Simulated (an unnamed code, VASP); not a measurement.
**CoP3: VASP beside the unnamed code**

Aim: how closely do two programs agree when they are given the same cell, functional and k mesh? The two relaxations start from unlike cells of this crystal (the structure described is the unnamed code's start), so only their ends are compared.

Program: the unnamed code. Level of theory: plane waves, with VASP 6.6.1 beside it; PBE with D3(BJ). Results are calculated unless marked as measured.

## Step 1: The starting structure

It takes space group Im-3 (No. 204, cubic). The conventional cell has a = 7.711 Å, b = 7.711 Å, c = 7.711 Å, α = 90.00°, β = 90.00°, γ = 90.00°. Nearest to Co lie 6 P at 2.23 Å. P has 2 Co at 2.23 Å and 2 P at 2.24 to 2.33 Å nearest. Farther neighbours are not listed.

As a file:

```cif
data_structure
_symmetry_space_group_name_H-M 'Im-3'
_symmetry_Int_Tables_number 204
_cell_length_a 7.7112
_cell_length_b 7.7112
_cell_length_c 7.7112
_cell_angle_alpha 90.000
_cell_angle_beta 90.000
_cell_angle_gamma 90.000
_cell_volume 458.53
loop_
_atom_site_label
_atom_site_type_symbol
_atom_site_symmetry_multiplicity
_atom_site_Wyckoff_symbol
_atom_site_fract_x
_atom_site_fract_y
_atom_site_fract_z
_atom_site_occupancy
Co1 Co 8 c 0.25000 0.25000 0.25000 1
P1 P 24 g 0.00000 0.34895 0.14513 1
```

## Step 2: VASP: relaxation of cell and atoms, PBE with D3(BJ)

The relaxed volume is the usual yardstick between codes: in a stiff, nearly cubic crystal its relative difference is about their pressure difference at one cell divided by the bulk modulus.

Lines of VASP's logs that name or quote its potential files are left out.

File INCAR:

```
SYSTEM = CoP3
PREC = Accurate
ENCUT = 600
EDIFF = 1E-07
NELM = 120
ISMEAR = 0
SIGMA = 0.1
LREAL = .FALSE.
ALGO = Normal
GGA = PE
IVDW = 12
NBANDS = 64
LASPH = .TRUE.
LORBIT = 11
LWAVE = .FALSE.
LCHARG = .FALSE.
ISIF = 3
IBRION = 2
NSW = 80
EDIFFG = -0.005
GGA_COMPAT = .FALSE.
NELMIN = 4
KPAR = 4
```

File POSCAR:

```
CoP3
1.0
   -3.8174817017      3.8174817017      3.8174817017
    3.8174817017     -3.8174817017      3.8174817017
    3.8174817017      3.8174817017     -3.8174817017
Co P
4 12
Direct
    0.5000000000      0.5000000000      0.5000000000
    0.0000000000      0.0000000000      0.5000000000
    0.5000000000      0.0000000000      0.0000000000
    0.0000000000      0.5000000000      0.0000000000
    0.4941628847      0.1463238559      0.3478390289
    0.7984848270      0.1463238559      0.6521609711
    0.5058371153      0.8536761441      0.6521609711
    0.2015151730      0.8536761441      0.3478390289
    0.3478390289      0.4941628847      0.1463238559
    0.6521609711      0.7984848270      0.1463238559
    0.6521609711      0.5058371153      0.8536761441
    0.3478390289      0.2015151730      0.8536761441
    0.1463238559      0.3478390289      0.4941628847
    0.1463238559      0.6521609711      0.7984848270
    0.8536761441      0.6521609711      0.5058371153
    0.8536761441      0.3478390289      0.2015151730
```

File KPOINTS:

```
Automatic mesh
0
Gamma
6 6 6
0 0 0
```

The projector-augmented-wave data sets are Co and P (PBE family, release 64).

The run is started by

```bash
> mpirun -np 4 vasp_std
```

Numbers of over 12 decimals in the logs are rounded to 6 here.

The program printed:

```text
[banner, memory and clock lines left out]
running    4 mpi-ranks, on    1 nodes
 distrk:  each k-point on    1 cores,    4 groups
 distr:  one band on    1 cores,    1 groups

 POSCAR found type information on POSCAR CoP
 POSCAR found :  2 types and      16 ions
 LDA part: xc-table for (Slater+PW92), standard interpolation
 POSCAR, INCAR and KPOINTS ok, starting setup
 FFT: planning ... GRIDC
 FFT: planning ... GRID_SOFT
 FFT: planning ... GRID
 WAVECAR not read
 entering main loop
       N       E                     dE             d eps       ncg     rms          rms(c)
DAV:   1     0.811636043423E+03    0.81164E+03   -0.43320E+04  2304   0.168E+03
DAV:   2     0.280311621960E+01   -0.80883E+03   -0.76729E+03  2336   0.394E+02
DAV:   3    -0.101804463066E+03   -0.10461E+03   -0.96912E+02  2784   0.146E+02
DAV:   4    -0.108506425134E+03   -0.67020E+01   -0.65853E+01  2904   0.365E+01
DAV:   5    -0.108815116008E+03   -0.30869E+00   -0.30814E+00  3208   0.731E+00    0.356E+01
DAV:   6    -0.135553975292E+03   -0.26739E+02   -0.20078E+02  3120   0.163E+02    0.529E+01
DAV:   7    -0.997094519136E+02    0.35845E+02   -0.87398E+01  2888   0.133E+02    0.140E+01
DAV:   8    -0.101570614289E+03   -0.18612E+01   -0.29837E+01  3472   0.273E+01    0.907E+00
DAV:   9    -0.100957375325E+03    0.61324E+00   -0.26863E+00  3208   0.185E+01    0.279E+00
DAV:  10    -0.100956840563E+03    0.53476E-03   -0.15157E-01  2816   0.226E+00    0.152E+00
DAV:  11    -0.100951221216E+03    0.56193E-02   -0.21084E-02  2864   0.547E-01    0.630E-01
DAV:  12    -0.100951694635E+03   -0.47342E-03   -0.27066E-03  2792   0.264E-01    0.481E-01
DAV:  13    -0.100951201936E+03    0.49270E-03   -0.22118E-03  3328   0.542E-01    0.791E-02
DAV:  14    -0.100951293624E+03   -0.91688E-04   -0.50276E-04  2680   0.880E-02    0.317E-02
DAV:  15    -0.100951302135E+03   -0.85104E-05   -0.18423E-05  2760   0.220E-02    0.167E-02
DAV:  16    -0.100951304326E+03   -0.21911E-05   -0.53455E-06  3136   0.166E-02    0.783E-03
DAV:  17    -0.100951304406E+03   -0.79945E-07   -0.81860E-07  3192   0.686E-03
   1 F= -.10826497E+03 E0= -.10826418E+03  d E =-.108265E+03
 curvature:   0.00 expect dE= 0.000E+00 dE for cont linesearch  0.000E+00
 trial: gam= 0.00000 g(F)=  0.564E-05 g(S)=  0.693E-04 ort = 0.000E+00 (trialstep = 0.100E+01)
 search vector abs. value=  0.750E-04
 bond charge predicted
       N       E                     dE             d eps       ncg     rms          rms(c)
DAV:   1    -0.100945979267E+03    0.53251E-02   -0.63700E-03  2848   0.720E-01    0.211E-01
DAV:   2    -0.100947890798E+03   -0.19115E-02   -0.11334E-02  3216   0.144E+00    0.407E-01
DAV:   3    -0.100945474860E+03    0.24159E-02   -0.60474E-03  3112   0.112E+00    0.483E-02
DAV:   4    -0.100945501416E+03   -0.26556E-04   -0.61831E-04  2664   0.761E-02    0.425E-02
DAV:   5    -0.100945477889E+03    0.23527E-04   -0.44660E-05  3400   0.799E-02    0.160E-02
DAV:   6    -0.100945478142E+03   -0.25271E-06   -0.77351E-06  2672   0.109E-02    0.101E-02
DAV:   7    -0.100945477632E+03    0.50984E-06   -0.85364E-07  2760   0.119E-02    0.378E-03
DAV:   8    -0.100945477907E+03   -0.27453E-06   -0.94949E-07  3288   0.590E-03    0.109E-03
DAV:   9    -0.100945477870E+03    0.36884E-07   -0.13521E-07  1560   0.338E-03
   2 F= -.10826497E+03 E0= -.10826418E+03  d E =0.945709E-06
 trial-energy change:    0.000001  1 .order    0.000002   -0.000075    0.000079
 step:   0.4977(harm=  0.4861)  dis= 0.00006  next Energy=  -108.264991 (dE=-0.188E-04)
 bond charge predicted
       N       E                     dE             d eps       ncg     rms          rms(c)
DAV:   1    -0.100948557181E+03   -0.30793E-02   -0.16134E-03  2808   0.364E-01    0.106E-01
DAV:   2    -0.100949033721E+03   -0.47654E-03   -0.28526E-03  3192   0.725E-01    0.204E-01
DAV:   3    -0.100948427345E+03    0.60638E-03   -0.15204E-03  3104   0.559E-01    0.244E-02
DAV:   4    -0.100948429943E+03   -0.25979E-05   -0.14903E-04  2592   0.373E-02    0.206E-02
DAV:   5    -0.100948424408E+03    0.55344E-05   -0.11036E-05  3392   0.395E-02    0.762E-03
DAV:   6    -0.100948423921E+03    0.48773E-06   -0.18664E-06  2600   0.532E-03    0.481E-03
DAV:   7    -0.100948423429E+03    0.49127E-06   -0.14728E-07  1952   0.572E-03    0.184E-03
DAV:   8    -0.100948423279E+03    0.14993E-06   -0.28601E-07  2016   0.313E-03    0.565E-04
DAV:   9    -0.100948423288E+03   -0.86229E-08   -0.94039E-08  1520   0.271E-03
   3 F= -.10826499E+03 E0= -.10826420E+03  d E =-.170279E-04
 curvature:  -0.24 expect dE=-0.149E-05 dE for cont linesearch -0.541E-06
 trial: gam= 0.00000 g(F)=  0.234E-05 g(S)=  0.380E-05 ort =-0.129E-04 (trialstep = 0.900E+00)
 search vector abs. value=  0.614E-05
 reached required accuracy - stopping structural energy minimisation
```

Parts of OUTCAR (step 2):

```text
ion  position               nearest neighbor table
   1  0.500  0.500  0.500-   9 2.20  11 2.20  13 2.20  15 2.20   5 2.20   7 2.20
   2  0.000  0.000  0.500-   6 2.20   8 2.20  10 2.20  12 2.20  13 2.20  15 2.20
   3  0.500  0.000  0.000-  14 2.20  16 2.20  10 2.20  12 2.20   5 2.20   7 2.20
   4  0.000  0.500  0.000-   6 2.20   8 2.20  14 2.20  16 2.20   9 2.20  11 2.20
   5  0.494  0.146  0.348-   1 2.20   3 2.20   8 2.23   6 2.32  15 2.94  11 2.94  16 2.94  10 2.94

  LATTYP: Found a body centered cubic cell.
 ALAT       =     7.6349634034

 Subroutine GETGRP returns: Found 24 space group operations
 (whereof 24 operations were pure point group operations)

The static configuration has the point symmetry T_h .

 Found     18 irreducible k-points:

   k-points           NKPTS =     18   k-points in BZ     NKDIM =     18   number of bands    NBANDS=     64

   dimension x,y,z NGX =    54 NGY =   54 NGZ =   54
   dimension x,y,z NGXF=   108 NGYF=  108 NGZF=  108

   ENCUT  =  600.0 eV  44.10 Ry    6.64 a.u.  13.21 13.21 13.21*2*pi/ulx,y,z

   NELECT =      96.0000    total number of electrons

 k-points in reciprocal lattice and weights: Automatic mesh
   0.00000000  0.00000000  0.00000000       0.005
   0.16666667  0.00000000  0.00000000       0.056
   0.33333333  0.00000000  0.00000000       0.056
   0.50000000  0.00000000  0.00000000       0.028
   0.16666667  0.16666667  0.00000000       0.111
   0.33333333  0.16666667  0.00000000       0.111
   0.50000000  0.00000000 -0.33333333       0.111
   0.33333333  0.33333333  0.00000000       0.037
   0.16666667  0.16666667  0.16666667       0.037
[...]
0.50000000  0.50000000  0.33333333       0.056
   0.50000000  0.50000000  0.50000000       0.005

 Edisp (eV)   -7.31949

 average (electrostatic) potential at core
       1 -79.6697       2 -79.6697       3 -79.6697       4 -79.6697       5 -79.9553
       6 -79.9553       7 -79.9553       8 -79.9553       9 -79.9553      10 -79.9553
      11 -79.9553      12 -79.9553      13 -79.9553      14 -79.9553      15 -79.9553
      16 -79.9553

 E-fermi :   9.5758

 k-point     1 :       0.0000    0.0000    0.0000
  band No.  band energies     occupation
    ...
     43       7.8280      2.00000
     44       7.8280      2.00000
     45       8.0838      2.00000
     46       8.0838      2.00000
     47       8.2208      2.00000
     48       9.7870      0.00282
     49       9.7870      0.00282
     50      10.0004      0.00000
     51      10.4789      0.00000
     52      10.4789      0.00000
    ...

 k-point     2 :       0.1667    0.0000    0.0000
  band No.  band energies     occupation
    ...
     44       7.7378      2.00000
     45       7.8243      2.00000
     46       7.8322      2.00000
     47       8.1574      2.00000
     48       9.3658      1.99702
     49       9.7187      0.04322
     50       9.9021      0.00000
     51      10.6461      0.00000
     52      10.7491      0.00000
     53      10.9882      0.00000
    ...

 k-point     3 :       0.3333    0.0000    0.0000
  band No.  band energies     occupation
    ...
     44       7.7603      2.00000
     45       7.9387      2.00000
     46       7.9960      2.00000
     47       7.9984      2.00000
     48       8.6236      2.00000
     49       9.7502      0.01361
     50      10.1936      0.00000
     51      10.6651      0.00000
     52      10.8418      0.00000
     53      10.8677      0.00000
    ...

 Edisp (eV)   -7.31657

  Total       0.02050     0.02050     0.02050     0.00000     0.00000     0.00000
  in kB       0.14764     0.14764     0.14764     0.00000     0.00000     0.00000
  external pressure =        0.15 kB  Pullay stress =        0.00 kB

  energy-cutoff  :      600.00
  volume of cell :      222.44
      direct lattice vectors                 reciprocal lattice vectors
    -3.816980171  3.816980171  3.816980171     0.000000000  0.130993607  0.130993607
     3.816980171 -3.816980171  3.816980171     0.130993607  0.000000000  0.130993607
     3.816980171  3.816980171 -3.816980171     0.130993607  0.130993607  0.000000000

 POSITION                                       TOTAL-FORCE (eV/Angst)
 -----------------------------------------------------------------------------------
      1.90849      1.90849      1.90849        -0.000000     -0.000000      0.000000
      1.90849      1.90849     -1.90849        -0.000000     -0.000000      0.000000
     -1.90849      1.90849      1.90849        -0.000000     -0.000000      0.000000
      1.90849     -1.90849      1.90849        -0.000000     -0.000000      0.000000
      0.00000      2.65533      1.11699         0.000000     -0.001973     -0.000393
      0.00000      4.97863      1.11699        -0.000000      0.001973     -0.000393
      3.81698      1.16165      2.69999        -0.000000      0.001973      0.000393
      3.81698     -1.16165      2.69999        -0.000000     -0.001973      0.000393
      1.11699      0.00000      2.65533        -0.000393      0.000000     -0.001973
      1.11699     -0.00000      4.97863        -0.000393     -0.000000      0.001973
      2.69999      3.81698      1.16165         0.000393     -0.000000      0.001973
      2.69999      3.81698     -1.16165         0.000393      0.000000     -0.001973
      2.65533      1.11699      0.00000        -0.001973     -0.000393      0.000000
      4.97863      1.11699      0.00000         0.001973     -0.000393      0.000000
      1.16165      2.69999      3.81698         0.001973      0.000393     -0.000000
     -1.16165      2.69999      3.81698        -0.001973      0.000393      0.000000
 -----------------------------------------------------------------------------------
    total drift:                               -0.000000      0.000000     -0.000000

  FREE ENERGIE OF THE ION-ELECTRON SYSTEM (eV)
  ---------------------------------------------------
  free  energy   TOTEN  =      -108.2649893146 eV

  energy  without entropy=     -108.2634098279  energy(sigma->0) =     -108.26419957

 reached required accuracy - stopping structural energy minimisation

 total charge
# of ion       s       p       d       tot
------------------------------------------
    1        0.526   0.825   7.513   8.864
    2        0.526   0.825   7.513   8.864
    3        0.526   0.825   7.513   8.864
    4        0.526   0.825   7.513   8.864
    5        1.048   1.415   0.000   2.463
    6        1.048   1.415   0.000   2.463
    7        1.048   1.415   0.000   2.463
    8        1.048   1.415   0.000   2.463
    9        1.048   1.415   0.000   2.463
   10        1.048   1.415   0.000   2.463
   11        1.048   1.415   0.000   2.463
   12        1.048   1.415   0.000   2.463
   13        1.048   1.415   0.000   2.463
   14        1.048   1.415   0.000   2.463
   15        1.048   1.415   0.000   2.463
   16        1.048   1.415   0.000   2.463
--------------------------------------------------
tot         14.684  20.278  30.051  65.013

[... 3 further parts left out ...]
```

This run has no spin polarisation, so a moment on Co, if there is one, isn't seen. The run keeps the 24 symmetry operations of its start, so it cannot find a distortion of lower symmetry.

[end of part 1 of 2]

[Lines on the potential files, build, host, timing and source positions are cut from VASP's logs without a mark.]

[Logs are printed without paths, hosts, clocks, repeated set-up lines and the standing remarks that a program may print on its own settings, such as how far it seeks lower states.]

[Hosts, paths, dates, database ids (printed as entryN), source tags and the programs' standing remarks are cut or masked in the printed files.]

[VASP runs that did not converge can be left out without a line of their own.]
